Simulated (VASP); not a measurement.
# LuSe in VASP: further runs, part 2 of 2

VASP 6.6.1. Earlier steps stand in the parts before.

## Step 3: Electric field gradients, PBEsol (22.54 Å³/atom)

This run uses another cell than the first one, of 22.54 Å³/atom.

File INCAR:

```
SYSTEM = LuSe
ALGO = Normal ; EDIFF = 1E-8
ENCUT = 520 ; GGA = PS
GGA_COMPAT = .FALSE. ; ISIF = 2
ISMEAR = -1 ; LASPH = .TRUE.
LCHARG = .FALSE. ; LEFG = .TRUE.
LREAL = .FALSE. ; LWAVE = .FALSE.
NBANDS = 22 ; NELM = 120
PREC = Accurate ; SIGMA = 0.02
```

File KPOINTS:

```
k-points
0
G
  9 9 9
  0 0 0
```

File POSCAR:

```
LuSe
1.0
    0.0000000000      2.8246884178      2.8246884178
    2.8246884178      0.0000000000      2.8246884178
    2.8246884178      2.8246884178      0.0000000000
Lu Se
1 1
Direct
    0.0000000000      0.0000000000      0.0000000000
    0.5000000000      0.5000000000      0.5000000000
```

Potentials or basis: VASP PAW PBE potentials, release 64 (Lu, Se).

On the command line:

```
$ cat potpaw_PBE.64/Lu/POTCAR potpaw_PBE.64/Se/POTCAR > POTCAR
$ mpirun -np 1 vasp_std > vasp.out
```

OUTCAR:

```text
SYSTEM = LuSe
   EDIFF = 1E-8
   ENCUT = 520
   GGA = PS
   ISIF = 2
   ISMEAR = -1
   LASPH = .TRUE.
   LREAL = .FALSE.
   NELM = 120
   PREC = Accurate

 ion  position               nearest neighbor table
   1  0.000  0.000  0.000-   2 2.82   2 2.82   2 2.82   2 2.82   2 2.82   2 2.82
   2  0.500  0.500  0.500-   1 2.82   1 2.82   1 2.82   1 2.82   1 2.82   1 2.82

  LATTYP: Found a face centered cubic cell.
 ALAT       =     5.6493768356

  Lattice vectors:

 A1 = (   0.0000000000,   2.8246884178,   2.8246884178)
 A2 = (   2.8246884178,   0.0000000000,   2.8246884178)
 A3 = (   2.8246884178,   2.8246884178,   0.0000000000)

Analysis of symmetry for initial positions (statically):
=====================================================================
 Subroutine PRICEL returns:
 Original cell was already a primitive cell.

 Routine SETGRP: Setting up the symmetry group for a
 face centered cubic supercell.

 Subroutine GETGRP returns: Found 48 space group operations
 (whereof 48 operations were pure point group operations)
 out of a pool of 48 trial point group operations.

The static configuration has the point symmetry O_h .

Analysis of symmetry for dynamics (positions and initial velocities):
=====================================================================
 Subroutine PRICEL returns:
 Original cell was already a primitive cell.

 Routine SETGRP: Setting up the symmetry group for a
 face centered cubic supercell.

 Subroutine GETGRP returns: Found 48 space group operations
 (whereof 48 operations were pure point group operations)
 out of a pool of 48 trial point group operations.

The dynamic configuration has the point symmetry O_h .

 Subroutine INISYM returns: Found 48 space group operations
 (whereof 48 operations are pure point group operations),
 and found     1 'primitive' translations

----------------------------------------------------------------------------------------

                                     Primitive cell

  volume of cell :      45.0756

  direct lattice vectors                    reciprocal lattice vectors
     0.000000000  2.824688418  2.824688418    -0.177010674  0.177010674  0.177010674
     2.824688418  0.000000000  2.824688418     0.177010674 -0.177010674  0.177010674
     2.824688418  2.824688418  0.000000000     0.177010674  0.177010674 -0.177010674

  length of vectors
     3.994712670  3.994712670  3.994712670     0.306591480  0.306591480  0.306591480

  position of ions in fractional coordinates (direct lattice)
     0.000000000  0.000000000  0.000000000
     0.500000000  0.500000000  0.500000000

  ion indices of the primitive-cell ions
   primitive index   ion index
                 1           1
                 2           2

----------------------------------------------------------------------------------------

 KPOINTS: k-points

Automatic generation of k-mesh.
 Grid dimensions read from file:
[... 69 lines left out ...]
   IBRION =     -1    ionic relax: 0-MD 1-quasi-New 2-CG
   NFREE  =      0    steps in history (QN), initial steepest desc. (CG)
   ISIF   =      2    stress and relaxation
   ISYM   =      2    0-nonsym 1-usesym 2-fastsym
   POTIM  = 0.5000    time-step for ionic-motion
   TEBEG  =    0.0;   TEEND  =   0.0 temperature during run
   PSTRESS=    0.0 pullay stress
   NELECT =      31.0000    total number of electrons
   NUPDOWN=      -1.0000    fix difference up-down
   EMIN   =  10.00;   EMAX   =-10.00  energy-range for DOS
   EFERMI =   0.00;   METHOD = LEGACY
   ISMEAR =    -1;   SIGMA  =   0.02  broadening in eV -4-tet -1-fermi 0-gaus
   EFERMI_NEDOS =   21; number of points for ismear=-14 and -15
   IALGO  =     38    algorithm
   IMIX   =      4    mixing-type and parameters
     AMIX     =   0.40;   BMIX     =  1.00
     AMIX_MAG =   1.60;   BMIX_MAG =  1.00
  volume/ion in A,a.u.               =      22.54       152.09
  Fermi-wavevector in a.u.,A,eV,Ry     =   1.445045  2.730740 28.411093  2.088156
  Thomas-Fermi vector in A             =   2.563272
   LORBIT       =      0    0 simple, 1 ext, 2 COOP (PROOUT), +10 PAW based schemes
   GGA     = PS    functional components
   LHFCALC =     F    Hartree Fock is set to
   AEXX    =    0.0000 exact exchange contribution
   IVDW    =     0    specifies the selected vdW correction
   LEPSILON=     F    determine dielectric tensor
   LRPA    =     F    only Hartree local field effects (RPA)
 non-spin polarized calculation
  energy-cutoff  :      520.00
  volume of cell :       45.08
 maximum number of plane-waves:      1243
 NGX is ok and might be reduce to    30
   NGX = 15   NGY = 15   NGZ = 15

 number of electron      31.0000004 magnetization

 Free energy of the ion-electron system (eV)
  ---------------------------------------------------
  ext. energy  EPLUGINS =         0.00000000
  ---------------------------------------------------
  free energy    TOTEN  =       -12.01179283 eV

  energy without entropy =      -12.00932863  energy(sigma->0) =      -12.01056073

 E-fermi :   5.5053     XC(G=0): -11.0517

 val. band max:        5.4772913198   @ k =   0.2222   0.0000   0.0000
 cond. band min:       5.5148037907   @ k =   0.4444   0.2222   0.1111
 fundamental gap:      0.0375124709
 Fermi energy:         5.5052918635

 k-point     1 :       0.0000    0.0000    0.0000
  band No.  band energies     occupation
      1     -51.9652      2.00000
      2     -22.6223      2.00000
      3     -22.6223      2.00000
      4     -22.6223      2.00000
      5     -10.2190      2.00000
      6      -0.8109      2.00000
[... 589 lines left out ...]
     21       9.3604      0.00000
     22      13.3832      0.00000

 [... further k-points ...]

------------------------ aborting loop because EDIFF is reached ----------------------------------------

  FORCE on cell =-STRESS in cart. coord.  units (eV):
  Direction    XX          YY          ZZ          XY          YZ          ZX
  --------------------------------------------------------------------------------------
  -------------------------------------------------------------------------------------
  Total       -1.0963055     -1.0963055     -1.0963055      0.0000000      0.0000000     -0.0000000
  in kB      -38.9673193    -38.9673193    -38.9673193      0.0000000      0.0000000     -0.0000000
  external PRESSURE =     -38.9673193 kB  Pullay stress =       0.0000000 kB

 VOLUME and BASIS-vectors are now :
 -----------------------------------------------------------------------------
  energy-cutoff  :      520.00
  volume of cell :       45.08
      direct lattice vectors                 reciprocal lattice vectors
     0.000000000  2.824688418  2.824688418    -0.177010674  0.177010674  0.177010674
     2.824688418  0.000000000  2.824688418     0.177010674 -0.177010674  0.177010674
     2.824688418  2.824688418  0.000000000     0.177010674  0.177010674 -0.177010674

 POSITION                                       TOTAL-FORCE (eV/Angst)
 -----------------------------------------------------------------------------------
      0.00000      0.00000      0.00000         0.000000      0.000000      0.000000
      2.82469      2.82469      2.82469        -0.000000     -0.000000     -0.000000
 -----------------------------------------------------------------------------------
    total drift:                               -0.000000      0.000000      0.000000

  FREE ENERGIE OF THE ION-ELECTRON SYSTEM (eV)
  ---------------------------------------------------
  free  energy   TOTEN  =       -12.0117928310 eV

  energy  without entropy=      -12.0093286261  energy(sigma->0) =      -12.01056073

 Electric field gradients (V/A^2)
---------------------------------------------------------------------
 ion       V_xx      V_yy      V_zz      V_xy      V_xz      V_yz
---------------------------------------------------------------------
   1      -0.000     0.000     0.000    -0.003    -0.003    -0.003
   2       0.000    -0.000    -0.000    -0.000    -0.000    -0.000
---------------------------------------------------------------------

 Electric field gradients after diagonalization (V/A^2)
 (convention: |V_zz| > |V_xx| > |V_yy|)
----------------------------------------------------------------------
 ion       V_xx      V_yy      V_zz     asymmetry (V_yy - V_xx)/ V_zz
----------------------------------------------------------------------
   1       0.003     0.003    -0.006       0.000
   2       0.000     0.000    -0.000       0.000
----------------------------------------------------------------------

           NMR quadrupolar parameters

 Cq : quadrupolar parameter    Cq=e*Q*V_zz/h
 eta: asymmetry parameters     (V_yy - V_xx)/ V_zz
 Q  : nuclear electric quadrupole moment in mb (millibarn)
----------------------------------------------------------------------
 ion       Cq(MHz)       eta       Q (mb)
----------------------------------------------------------------------
   1      -0.000       0.000       1.000
   2      -0.000       0.000       1.000
----------------------------------------------------------------------
```

stdout:

```text
POSCAR found type information on POSCAR LuSe
 POSCAR found :  2 types and       2 ions
 scaLAPACK will be used
 -----------------------------------------------------------------------------
|                                                                             |
|                                                                             |
|     You enforced a specific xc type in the INCAR file but a different       |
|     I HOPE YOU KNOW WHAT YOU ARE DOING!                                     |
|                                                                             |
 -----------------------------------------------------------------------------

 LDA part: xc-table for (Slater+PW92), standard interpolation
 POSCAR, INCAR and KPOINTS ok, starting setup
 FFT: planning ... GRIDC
 FFT: planning ... GRID_SOFT
 FFT: planning ... GRID
 WAVECAR not read
 entering main loop
ion   1

ion   2
```

It took 55 s on 1 thread of Intel Xeon (Emerald Rapids), shared host; peak memory 0.2 GiB.

What came out:

```yaml
Free_energy: -12.0118 eV
Pressure: -3.9 GPa
Band_gap_on_the_k_mesh: zero (an odd number of electrons rules out a gap without spin polarisation)
Largest_electric_field_gradient_by_atom: under 0.05 V/Å² on every atom
```

Levels at points of the mesh, in eV from the Fermi level:
| k point | band 14 | band 15 | band 16 | band 17 | band 18 | band 19 |
| --- | --- | --- | --- | --- | --- | --- |
| (0.00, 0.00, 0.00) | -3.00 | -3.00 | -0.23 | -0.23 | -0.23 | -0.07 |

Caveat: the cell stands under tension; the PAW data sets were made with another functional, which shifts forces and pressure a little; spin-orbit coupling is left out, which moves the levels of the heavy elements; an odd number of electrons without spin polarisation forces a metal; a magnetic or distorted state may lie lower.

## Step 4: Electric field gradients, PBEsol (21.45 Å³/atom)

This run uses another cell than the first one, of 21.45 Å³/atom.

File INCAR:

```
PREC = Accurate
ENCUT = 520
EDIFF = 1E-8
ISMEAR = -1
SIGMA = 0.02
LREAL = F
LASPH = T
NELM = 120
ALGO = Normal
ISIF = 2
LWAVE = F
LCHARG = F
GGA = PS
LEFG = T
NBANDS = 22
GGA_COMPAT = F
```

File KPOINTS:

```
Automatic mesh
0
Gamma
  9 9 9
```

File POSCAR:

```
LuSe
1.0
    0.0000000000      2.7786755156      2.7786755156
    2.7786755156      0.0000000000      2.7786755156
    2.7786755156      2.7786755156      0.0000000000
Lu Se
1 1
Direct
    0.0000000000      0.0000000000      0.0000000000
    0.5000000000      0.5000000000      0.5000000000
```

Potentials or basis: VASP PAW PBE potentials, release 64 (Lu, Se).

On the command line:

```
$ cat potpaw_PBE.64/Lu/POTCAR potpaw_PBE.64/Se/POTCAR > POTCAR
$ mpirun -np 1 vasp_std > vasp.out
```

OUTCAR:

```text
PREC = Accurate
   ENCUT = 520
   EDIFF = 1E-8
   ISMEAR = -1
   LREAL = F
   LASPH = T
   NELM = 120
   ISIF = 2
   GGA = PS

 ion  position               nearest neighbor table
   1  0.000  0.000  0.000-   2 2.78   2 2.78   2 2.78   2 2.78   2 2.78   2 2.78
   2  0.500  0.500  0.500-   1 2.78   1 2.78   1 2.78   1 2.78   1 2.78   1 2.78

  LATTYP: Found a face centered cubic cell.
 ALAT       =     5.5573510312

  Lattice vectors:

 A1 = (   0.0000000000,   2.7786755156,   2.7786755156)
 A2 = (   2.7786755156,   0.0000000000,   2.7786755156)
 A3 = (   2.7786755156,   2.7786755156,   0.0000000000)

Analysis of symmetry for initial positions (statically):
=====================================================================
 Subroutine PRICEL returns:
 Original cell was already a primitive cell.

 Routine SETGRP: Setting up the symmetry group for a
 face centered cubic supercell.

 Subroutine GETGRP returns: Found 48 space group operations
 (whereof 48 operations were pure point group operations)
 out of a pool of 48 trial point group operations.

The static configuration has the point symmetry O_h .

Analysis of symmetry for dynamics (positions and initial velocities):
=====================================================================
 Subroutine PRICEL returns:
 Original cell was already a primitive cell.

 Routine SETGRP: Setting up the symmetry group for a
 face centered cubic supercell.

 Subroutine GETGRP returns: Found 48 space group operations
 (whereof 48 operations were pure point group operations)
 out of a pool of 48 trial point group operations.

The dynamic configuration has the point symmetry O_h .
[... 155 lines left out ...]
  band No.  band energies     occupation
      1     -51.4927      2.00000
      2     -22.1620      2.00000
      3     -22.1620      2.00000
      4     -22.1620      2.00000
      5     -10.0948      2.00000
      6      -0.3929      2.00000
[... 589 lines left out ...]
     21      10.0365      0.00000
     22      14.1458      0.00000

 [... further k-points ...]

------------------------ aborting loop because EDIFF is reached ----------------------------------------

  FORCE on cell =-STRESS in cart. coord.  units (eV):
  Direction    XX          YY          ZZ          XY          YZ          ZX
  --------------------------------------------------------------------------------------
  -------------------------------------------------------------------------------------
  Total        0.0374448      0.0374448      0.0374448      0.0000000      0.0000000     -0.0000000
  in kB        1.3981645      1.3981645      1.3981645      0.0000000      0.0000000     -0.0000000
  external PRESSURE =       1.3981645 kB  Pullay stress =       0.0000000 kB

 VOLUME and BASIS-vectors are now :
 -----------------------------------------------------------------------------
  energy-cutoff  :      520.00
  volume of cell :       42.91
      direct lattice vectors                 reciprocal lattice vectors
     0.000000000  2.778675516  2.778675516    -0.179941845  0.179941845  0.179941845
     2.778675516  0.000000000  2.778675516     0.179941845 -0.179941845  0.179941845
     2.778675516  2.778675516  0.000000000     0.179941845  0.179941845 -0.179941845

 POSITION                                       TOTAL-FORCE (eV/Angst)
 -----------------------------------------------------------------------------------
      0.00000      0.00000      0.00000        -0.000000     -0.000000     -0.000000
      2.77868      2.77868      2.77868         0.000000      0.000000      0.000000
 -----------------------------------------------------------------------------------
    total drift:                               -0.000000      0.000000      0.000000

  FREE ENERGIE OF THE ION-ELECTRON SYSTEM (eV)
  ---------------------------------------------------
  free  energy   TOTEN  =       -12.0379091977 eV

  energy  without entropy=      -12.0352675866  energy(sigma->0) =      -12.03658839

 Electric field gradients (V/A^2)
---------------------------------------------------------------------
 ion       V_xx      V_yy      V_zz      V_xy      V_xz      V_yz
---------------------------------------------------------------------
   1      -0.000    -0.000     0.000    -0.003    -0.003    -0.003
   2      -0.000    -0.000     0.000    -0.000    -0.000    -0.000
---------------------------------------------------------------------

 Electric field gradients after diagonalization (V/A^2)
 (convention: |V_zz| > |V_xx| > |V_yy|)
----------------------------------------------------------------------
 ion       V_xx      V_yy      V_zz     asymmetry (V_yy - V_xx)/ V_zz
----------------------------------------------------------------------
   1       0.003     0.003    -0.005       0.000
   2       0.000     0.000    -0.001       0.000
----------------------------------------------------------------------

           NMR quadrupolar parameters

 Cq : quadrupolar parameter    Cq=e*Q*V_zz/h
 eta: asymmetry parameters     (V_yy - V_xx)/ V_zz
 Q  : nuclear electric quadrupole moment in mb (millibarn)
----------------------------------------------------------------------
 ion       Cq(MHz)       eta       Q (mb)
----------------------------------------------------------------------
   1      -0.000       0.000       1.000
   2      -0.000       0.000       1.000
----------------------------------------------------------------------
```

OSZICAR:

```text
N       E                     dE             d eps       ncg     rms          rms(c)
DAV:   1     0.142704760379E+03    0.14270E+03   -0.12372E+04  2072   0.438E+03
DAV:   2     0.507777819348E-02   -0.14270E+03   -0.13499E+03  1780   0.494E+02
DAV:   3    -0.117577615365E+02   -0.11763E+02   -0.11572E+02  1776   0.865E+01
DAV:   4    -0.122178952403E+02   -0.46013E+00   -0.45806E+00  2122   0.159E+01
DAV:   5    -0.122325329386E+02   -0.14638E-01   -0.14629E-01  1958   0.275E+00    0.639E+00
DAV:   6    -0.120682762569E+02    0.16426E+00   -0.35543E-01  2556   0.275E+01    0.353E+00
DAV:   7    -0.120410303728E+02    0.27246E-01   -0.15596E-01  2392   0.413E+00    0.916E-01
DAV:   8    -0.120378867510E+02    0.31436E-02   -0.15866E-02  2558   0.261E+00    0.122E-01
DAV:   9    -0.120378634694E+02    0.23282E-04   -0.14252E-03  2470   0.677E-01    0.736E-02
DAV:  10    -0.120379106679E+02   -0.47199E-04   -0.18917E-04  2396   0.203E-01    0.189E-02
DAV:  11    -0.120379091749E+02    0.14930E-05   -0.20920E-05  2494   0.918E-02    0.507E-03
DAV:  12    -0.120379093088E+02   -0.13391E-06   -0.28111E-06  2272   0.142E-02    0.138E-03
DAV:  13    -0.120379092351E+02    0.73665E-07   -0.19207E-07  2456   0.558E-03    0.535E-04
DAV:  14    -0.120379091879E+02    0.47176E-07   -0.33451E-08  1986   0.337E-03    0.502E-04
DAV:  15    -0.120379092013E+02   -0.13413E-07   -0.55216E-09  1234   0.815E-04    0.588E-05
DAV:  16    -0.120379091977E+02    0.36234E-08   -0.10609E-09  1004   0.267E-04
   1 F= -.12037909E+02 E0= -.12036588E+02  d E =-.264161E-02
```

Wall time 53 s (1 thread of Intel Xeon 8481C, shared host); peak memory 0.2 GiB.

Results:

```
Free energy                             : -12.0379 eV
Pressure                                : 0.1 GPa
Band gap on the k mesh                  : zero (an odd number of electrons rules out a gap without spin polarisation)
Largest electric field gradient by atom : under 0.05 V/Å² on every atom
```

Caveat: the PAW data sets were made with another functional, which shifts forces and pressure a little; spin-orbit coupling is left out, which moves the levels of the heavy elements; an odd number of electrons without spin polarisation forces a metal; a magnetic or distorted state may lie lower.

## Step 5: Summary

```csv
cell,gap on the mesh (eV),pressure (GPa)
"a = 3.904, b = 3.904, c = 3.943 Å, angles 59.7, 59.7, 60.7°, 2 atoms",none,1.2
"a = 3.995 Å, angles 60.0°, 2 atoms",none,-3.9
"a = 3.930 Å, angles 60.0°, 2 atoms",none,0.1
```

Alike in all rows: task electric field gradients; level PBEsol; potentials or basis VASP PAW PBE potentials, release 64 (Lu, Se); no spin polarisation; k mesh 9 × 9 × 9; cutoff (eV) 520; smearing fermi-dirac 0.02 eV.

Caveats: the PAW data sets were made with another functional, which shifts forces and pressure a little; spin-orbit coupling is left out, which moves the levels of the heavy elements; an odd number of electrons without spin polarisation forces a metal; a magnetic or distorted state may lie lower; the cell stands under tension (at least some runs).

Absolute energies hang on the potentials; compare differences alone.

The gap in the log of VASP goes by the Fermi energy; the results here count the filled bands.